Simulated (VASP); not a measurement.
# HCl (Imm2) in VASP: G0W0 quasiparticle levels with LDA

Aim: the G0W0 quasiparticle levels of HCl with LDA.

Program: VASP 6.6.1. These are calculated values, not measurements. Logs are shortened: lines on timing, memory, paths and dates and some standing lists are left out, and cuts for length are marked.

### 1 The cell of the first run

The typed cell holds 2 atoms: a = 3.739 Å, b = 3.739 Å, c = 3.739 Å, α = 118.27°, β = 118.22°, γ = 93.07°.

### 2 G0W0 quasiparticle levels, LDA

POSCAR

```
HCl
1.0
   -1.9180211696      1.9191982320      2.5718405143
    1.9180211696     -1.9191982320      2.5718405143
    1.9180211696      1.9191982320     -2.5718405143
H Cl
1 1
Direct
    0.7088814135      0.7088814135      0.0000000000
    0.9591185865      0.9591185865      0.0000000000
```

INCAR.step1

```
PREC = Accurate
ENCUT = 500
EDIFF = 1E-8
ISMEAR = 0
SIGMA = 0.01
LREAL = F
LASPH = T
NELM = 60
ALGO = Normal
LWAVE = T
LCHARG = F
```

INCAR.step2

```
PREC = Accurate
ENCUT = 500
EDIFF = 1E-8
ISMEAR = 0
SIGMA = 0.01
LREAL = F
LASPH = T
NELM = 1
ALGO = Exact
LWAVE = T
LCHARG = F
NBANDS = 146
LOPTICS = T
ISTART = 1
```

INCAR.step3

```
PREC = Accurate
ENCUT = 500
EDIFF = 1E-8
ISMEAR = 0
SIGMA = 0.01
LREAL = F
LASPH = T
ALGO = EVGW0
LWAVE = F
LCHARG = F
NELMGW = 1
NBANDS = 146
ENCUTGW = 140.0
NOMEGA = 96
PRECFOCK = Fast
ISTART = 1
NBANDSGW = 12
OMEGAMAX = 20
```

KPOINTS

```
Automatic mesh
0
Gamma
  6 6 6
```

Potentials or basis: VASP PAW LDA potentials, release 64 (H_GW, Cl_GW).

On the command line:

```console
> cat potpaw_LDA.64/H_GW/POTCAR potpaw_LDA.64/Cl_GW/POTCAR > POTCAR
> cp INCAR.step1 INCAR
> mpirun -np 1 vasp_std > vasp.out
> cp INCAR.step2 INCAR
> mpirun -np 1 vasp_std > vasp.out
> cp INCAR.step3 INCAR
> mpirun -np 1 vasp_std > vasp.out
```

OUTCAR:

```text
PREC = Accurate
   ENCUT = 500
   EDIFF = 1E-8
   ISMEAR = 0
   LREAL = F
   LASPH = T
   NELMGW = 1
   ENCUTGW = 140.0
   PRECFOCK = Fast
   ISTART = 1

 ion  position               nearest neighbor table
   1  0.709  0.709  0.000-   2 1.29
   2  0.959  0.959  0.000-   1 1.29

  LATTYP: Found a body centered orthorhombic cell.
 ALAT       =     3.8360423392
 B/A-ratio  =     1.0006136858
 C/A-ratio  =     1.3408822358

  Lattice vectors:

 A1 = (  -1.9180211696,   1.9191982320,   2.5718405143)
 A2 = (   1.9180211696,  -1.9191982320,   2.5718405143)
 A3 = (   1.9180211696,   1.9191982320,  -2.5718405143)

Analysis of symmetry for initial positions (statically):
=====================================================================
 Subroutine PRICEL returns:
 Original cell was already a primitive cell.

 Routine SETGRP: Setting up the symmetry group for a
 body centered orthorhombic supercell.

 Subroutine GETGRP returns: Found  4 space group operations
 (whereof  4 operations were pure point group operations)
 out of a pool of  8 trial point group operations.

The static configuration has the point symmetry C_2v.

Analysis of symmetry for dynamics (positions and initial velocities):
=====================================================================
 Subroutine PRICEL returns:
 Original cell was already a primitive cell.

 Routine SETGRP: Setting up the symmetry group for a
 body centered orthorhombic supercell.

 Subroutine GETGRP returns: Found  4 space group operations
 (whereof  4 operations were pure point group operations)
 out of a pool of  8 trial point group operations.

The dynamic configuration has the point symmetry C_2v.

 Subroutine INISYM returns: Found  4 space group operations
 (whereof  4 operations are pure point group operations),
 and found     1 'primitive' translations

----------------------------------------------------------------------------------------

                                     Primitive cell

  volume of cell :      37.8684

  direct lattice vectors                    reciprocal lattice vectors
    -1.918021170  1.919198232  2.571840514     0.000000000  0.260525459  0.194413299
     1.918021170 -1.919198232  2.571840514     0.260685340  0.000000000  0.194413299
     1.918021170  1.919198232 -2.571840514     0.260685340  0.260525459  0.000000000

  length of vectors
     3.738514503  3.738514503  3.738514503     0.325069294  0.325197444  0.368551707

  position of ions in fractional coordinates (direct lattice)
     0.708881414  0.708881414  0.000000000
     0.959118586  0.959118586  0.000000000

  ion indices of the primitive-cell ions
   primitive index   ion index
                 1           1
                 2           2

----------------------------------------------------------------------------------------

 KPOINTS: Automatic mesh

Automatic generation of k-mesh.
 Grid dimensions read from file:
 generate k-points for:    6    6    6

 Generating k-lattice:

  Cartesian coordinates                     Fractional coordinates (reciprocal lattice)
     0.000000000  0.043420910  0.032402217     0.166666667 -0.000000000  0.000000000
     0.043447557  0.000000000  0.032402217     0.000000000  0.166666667  0.000000000
     0.043447557  0.043420910  0.000000000     0.000000000 -0.000000000  0.166666667

  Length of vectors
     0.054178216  0.054199574  0.061425285

  Shift w.r.t. Gamma in fractional coordinates (k-lattice)
     0.000000000  0.000000000  0.000000000

 Subroutine IBZKPT returns following result:
 ===========================================

 Found     46 irreducible k-points:

 Following reciprocal coordinates:
            Coordinates               Weight
  0.000000  0.000000  0.000000      1.000000
  0.166667  0.000000  0.000000      4.000000
  0.333333  0.000000 -0.000000      4.000000
  0.500000  0.000000  0.000000      2.000000
  0.000000  0.166667 -0.000000      4.000000
  0.166667  0.166667 -0.000000      8.000000
[... 16 lines left out ...]
 -0.166667  0.166667  0.166667      2.000000
  0.166667  0.333333  0.166667      4.000000
 [... further k-points ...]
   k-points           NKPTS =     46   k-points in BZ     NKDIM =    216   number of bands    NBANDS=    146
   number of dos      NEDOS =    301   number of ions     NIONS =      2
   total plane-waves  NPLWV =  21952
   dimension x,y,z NGX =    28 NGY =   28 NGZ =   28
   dimension x,y,z NGXF=    56 NGYF=   56 NGZF=   56
   ions per type =               1   1
   NGX,Y,Z   is equivalent  to a cutoff of  12.45, 12.45, 12.45 a.u.
   NGXF,Y,Z  is equivalent  to a cutoff of  24.90, 24.90, 24.90 a.u.
 SYSTEM =  unknown system
   PREC   = accura    normal or accurate (medium, high low for compatibility)
   ISTART =      1    job   : 0-new  1-cont  2-samecut
   ICHARG =      0    charge: 1-file 2-atom 10-const
   ISPIN  =      1    spin polarized calculation?
   LNONCOLLINEAR =      F non collinear calculations
   LSORBIT =      F    spin-orbit coupling
   LASPH  =      T    aspherical Exc in radial PAW
   ENCUT  =  500.0 eV  36.75 Ry    6.06 a.u.   6.82  6.82  6.82*2*pi/ulx,y,z
   NELM   =     60;   NELMIN=  2; NELMDL=  0     # of ELM steps
   EDIFF  = 0.1E-07   stopping-criterion for ELM
   LREAL  =      F    real-space projection
   EDIFFG = 0.1E-06   stopping-criterion for IOM
   NSW    =      0    number of steps for IOM
   IBRION =     -1    ionic relax: 0-MD 1-quasi-New 2-CG
   NFREE  =      0    steps in history (QN), initial steepest desc. (CG)
   ISIF   =      0    stress and relaxation
   ISYM   =      3    0-nonsym 1-usesym 2-fastsym
   POTIM  = 0.5000    time-step for ionic-motion
   TEBEG  =    0.0;   TEEND  =   0.0 temperature during run
   PSTRESS=    0.0 pullay stress
   NELECT =       8.0000    total number of electrons
   NUPDOWN=      -1.0000    fix difference up-down
   EMIN   =  10.00;   EMAX   =-10.00  energy-range for DOS
   EFERMI =   0.00;   METHOD = LEGACY
   ISMEAR =     0;   SIGMA  =   0.01  broadening in eV -4-tet -1-fermi 0-gaus
   EFERMI_NEDOS =   21; number of points for ismear=-14 and -15
   IALGO  =     38    algorithm
   IMIX   =      4    mixing-type and parameters
     AMIX     =   0.40;   BMIX     =  1.00
     AMIX_MAG =   1.60;   BMIX_MAG =  1.00
  volume/ion in A,a.u.               =      18.93       127.77
  Fermi-wavevector in a.u.,A,eV,Ry     =   0.975017  1.842516 12.934502  0.950659
  Thomas-Fermi vector in A             =   2.105524
   LORBIT       =      0    0 simple, 1 ext, 2 COOP (PROOUT), +10 PAW based schemes
   GGA     = CA    functional components
   LHFCALC =     T    Hartree Fock is set to
   PRECFOCK=fast      Normal, Fast or Accurate (Low or Medium for compatibility)
   ENCUT4O =  -1.0   cutoff for four orbital integrals eV
   NKREDX  =     1    reduce k-point grid by
   NKREDY  =     1    reduce k-point grid by
   NKREDZ  =     1    reduce k-point grid by
   AEXX    =    1.0000 exact exchange contribution
   HFSCREEN=    0.0000 screening length (either q_TF or 0.3 A-1)
   HFSCREENC=   0.0000 screening length for correlation (either q_TF or 0.3 A-1)
   ENCUTFOCK=  -1.0 apply spherical cutoff to Coloumb kernel
   IVDW    =     0    specifies the selected vdW correction
   LEPSILON=     F    determine dielectric tensor
   LRPA    =     F    only Hartree local field effects (RPA)
   LRPAFORCE           =     F    calculate RPA forces
   ENCUTGW             = 140.0    cutoff for response function in eV
   ENCUTGWSOFT         = 112.0    soft cutoff for Coulomb kernel in GW response function in eV
   ENCUTLF             =  -1.0    cutoff for local field effects
   NELMGW              =     1    number of iterations in solving QP/BSE equation
   NELMHF              =     1    number of iterations in the inner HF iteration
   NKREDLFX            =     1    NKREDLFY  =   1   NKREDLFZ  =   1
 non-spin polarized calculation
 Gauss-broadening in eV      SIGMA  =   0.01
  energy-cutoff  :      500.00
  volume of cell :       37.87
 maximum number of plane-waves:       976
  NGX = 18; NGY = 18; NGZ = 18
   NGX = 13   NGY = 13   NGZ = 13
 maximum number of plane-waves:       153
 NGX is ok and might be reduce to    18

 QP shifts <psi_nk| G(iteration)W_0 |psi_nk>: iteration 1
 for sc-GW calculations column KS-energies equals QP-energies in previous step
 and V_xc(KS)=  KS-energies - (<T + V_ion + V_H > + <T+V_H+V_ion>^1  + <V_x>^1)

 k-point   1 :       0.0000    0.0000    0.0000
  band No.  KS-energies  QP-energies   sigma(KS)   V_xc(KS)     V^pw_x(r,r')   Z            occupation Imag(sigma)

      1     -16.6049     -18.1196     -17.1482     -14.9031     -24.3116       0.6746       2.0000       1.0468
      2      -5.9522      -8.2590     -17.6232     -14.7312     -19.5426       0.7977       2.0000       0.0378
      3      -2.3195      -4.3653     -17.3791     -14.8208     -19.1818       0.7996       2.0000       0.0331
      4      -2.3195      -4.3653     -17.3791     -14.8208     -19.1818       0.7996       2.0000       0.0331
      5       2.5301       3.9301      -7.1448      -8.7914      -4.1109       0.8502       0.0000      -0.0406
      6       8.0691      10.0639      -9.1397     -11.6116      -5.4201       0.8070       0.0000      -0.0720
      7       9.1532      10.9909      -7.5416      -9.7389      -4.0316       0.8364       0.0000      -0.0552
      8       9.1609      10.9992      -7.5440      -9.7420      -4.0328       0.8363       0.0000      -0.0552
      9      10.6913      12.4657      -7.3941      -9.5137      -3.9006       0.8372       0.0000      -0.0596
     10      12.3413      14.3377      -8.3559     -10.7806      -4.5265       0.8233       0.0000      -0.0952
     11      14.3951      15.3896      -4.8912      -6.0880      -0.9571       0.8309       0.0000      -0.2125
     12      15.7735      16.8678      -7.3612      -8.7381      -2.4126       0.7948       0.0000      -0.6052

 k-point   2 :       0.1667    0.0000    0.0000
  band No.  KS-energies  QP-energies   sigma(KS)   V_xc(KS)     V^pw_x(r,r')   Z            occupation Imag(sigma)
[... 353 lines left out ...]
      1     -16.1185     -17.6084     -17.6624     -15.3980     -24.6407       0.6580       2.0000       0.9029
      2      -6.8128      -9.1786     -16.8019     -13.8047     -18.8918       0.7893       2.0000       0.0449
      3      -3.6364      -5.8204     -16.2067     -13.4464     -18.1872       0.7912       2.0000       0.0418
      4      -3.4600      -5.6286     -16.2611     -13.5239     -18.2203       0.7922       2.0000       0.0404
      5       5.0744       6.9807      -8.6973     -11.0104      -5.2466       0.8241       0.0000      -0.0545
      6       7.2985       8.7343      -6.6834      -8.3828      -3.4925       0.8449       0.0000      -0.0502
      7       8.0147       9.6704      -7.6772      -9.6657      -4.2872       0.8327       0.0000      -0.0563
      8       8.4875      10.1138      -7.6626      -9.6183      -4.2146       0.8316       0.0000      -0.0573
      9      13.4807      15.3398      -8.1354     -10.4377      -3.9863       0.8075       0.0000      -0.1589
     10      15.0176      16.7420      -7.9340     -10.0640      -3.5271       0.8096       0.0000      -0.2735
     11      15.1525      17.1299      -8.2561     -10.5899      -3.8693       0.8473       0.0000      -0.2983
     12      16.8796      18.5512      -7.7058      -9.6565      -3.0550       0.8569       0.0000      -0.5084

 [... further k-points ...]
```

Run time: 35 min. Hardware: 1 thread of AMD EPYC 9R45 (Zen 5), shared host; peak memory 0.97 GiB.

Results:

```
Quasiparticle gap                                   : 8.30 eV
Least direct quasiparticle gap                      : 8.30 eV
Band gap of the starting levels on the mesh         : 4.85 eV
Least direct gap of the starting levels on the mesh : 4.85 eV
```

Caveat: bands, screening cutoff and mesh are small and nothing is extrapolated, so the quasiparticle values aren't converged.
